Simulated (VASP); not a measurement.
Input of a VASP 6.6.1 run:

File INCAR:

```
SYSTEM = InAs
PREC     = Accurate       ! precision mode
ENCUT    = 520            ! plane-wave cutoff, eV
EDIFF    = 1E-7           ! SCF threshold, eV
ISMEAR   = -1             ! smearing method
SIGMA    = 0.15           ! smearing width, eV
LREAL    = .FALSE.        ! projectors in reciprocal space
LASPH    = .TRUE.         ! aspherical terms in the spheres
NELM     = 100            ! most SCF steps
ALGO     = Normal         ! electronic algorithm
ISIF     = 2              ! what is computed and relaxed
LWAVE    = .FALSE.        ! write WAVECAR
LCHARG   = .FALSE.        ! write CHGCAR
GGA      = PE             ! functional
NBANDS   = 16             ! bands
```

KPOINTS

```
regular mesh
0
G
  12 12 12
  0 0 0
```

POSCAR

```
InAs
1.0
    0.0000000000      2.9261577921      2.9261577921
    2.9261577921      0.0000000000      2.9261577921
    2.9261577921      2.9261577921      0.0000000000
In As
1 1
Direct
    0.0000000000      0.0000000000      0.0000000000
    0.7500000000      0.7500000000      0.7500000000
```

Potentials or basis: VASP PAW PBE potentials, release 64 (In_d, As).

Run with:

```sh
$ cat potpaw_PBE.64/In_d/POTCAR potpaw_PBE.64/As/POTCAR > POTCAR
$ mpirun -np 1 vasp_std > vasp.out
```

(1) Estimate the band gap on the k mesh.

(2) Estimate the pressure.

## Answers

(1) 0.31 eV.

(2) 12.1 GPa.

Caveat: the cell stands under pressure; spin-orbit coupling is left out, which moves the levels of the heavy elements.

Run time: the PBE single point behind this (2 atoms in its input) took 34 s of wall time on one MPI rank of AMD EPYC 9R45 (Zen 5). The host was shared, so the time is rough.
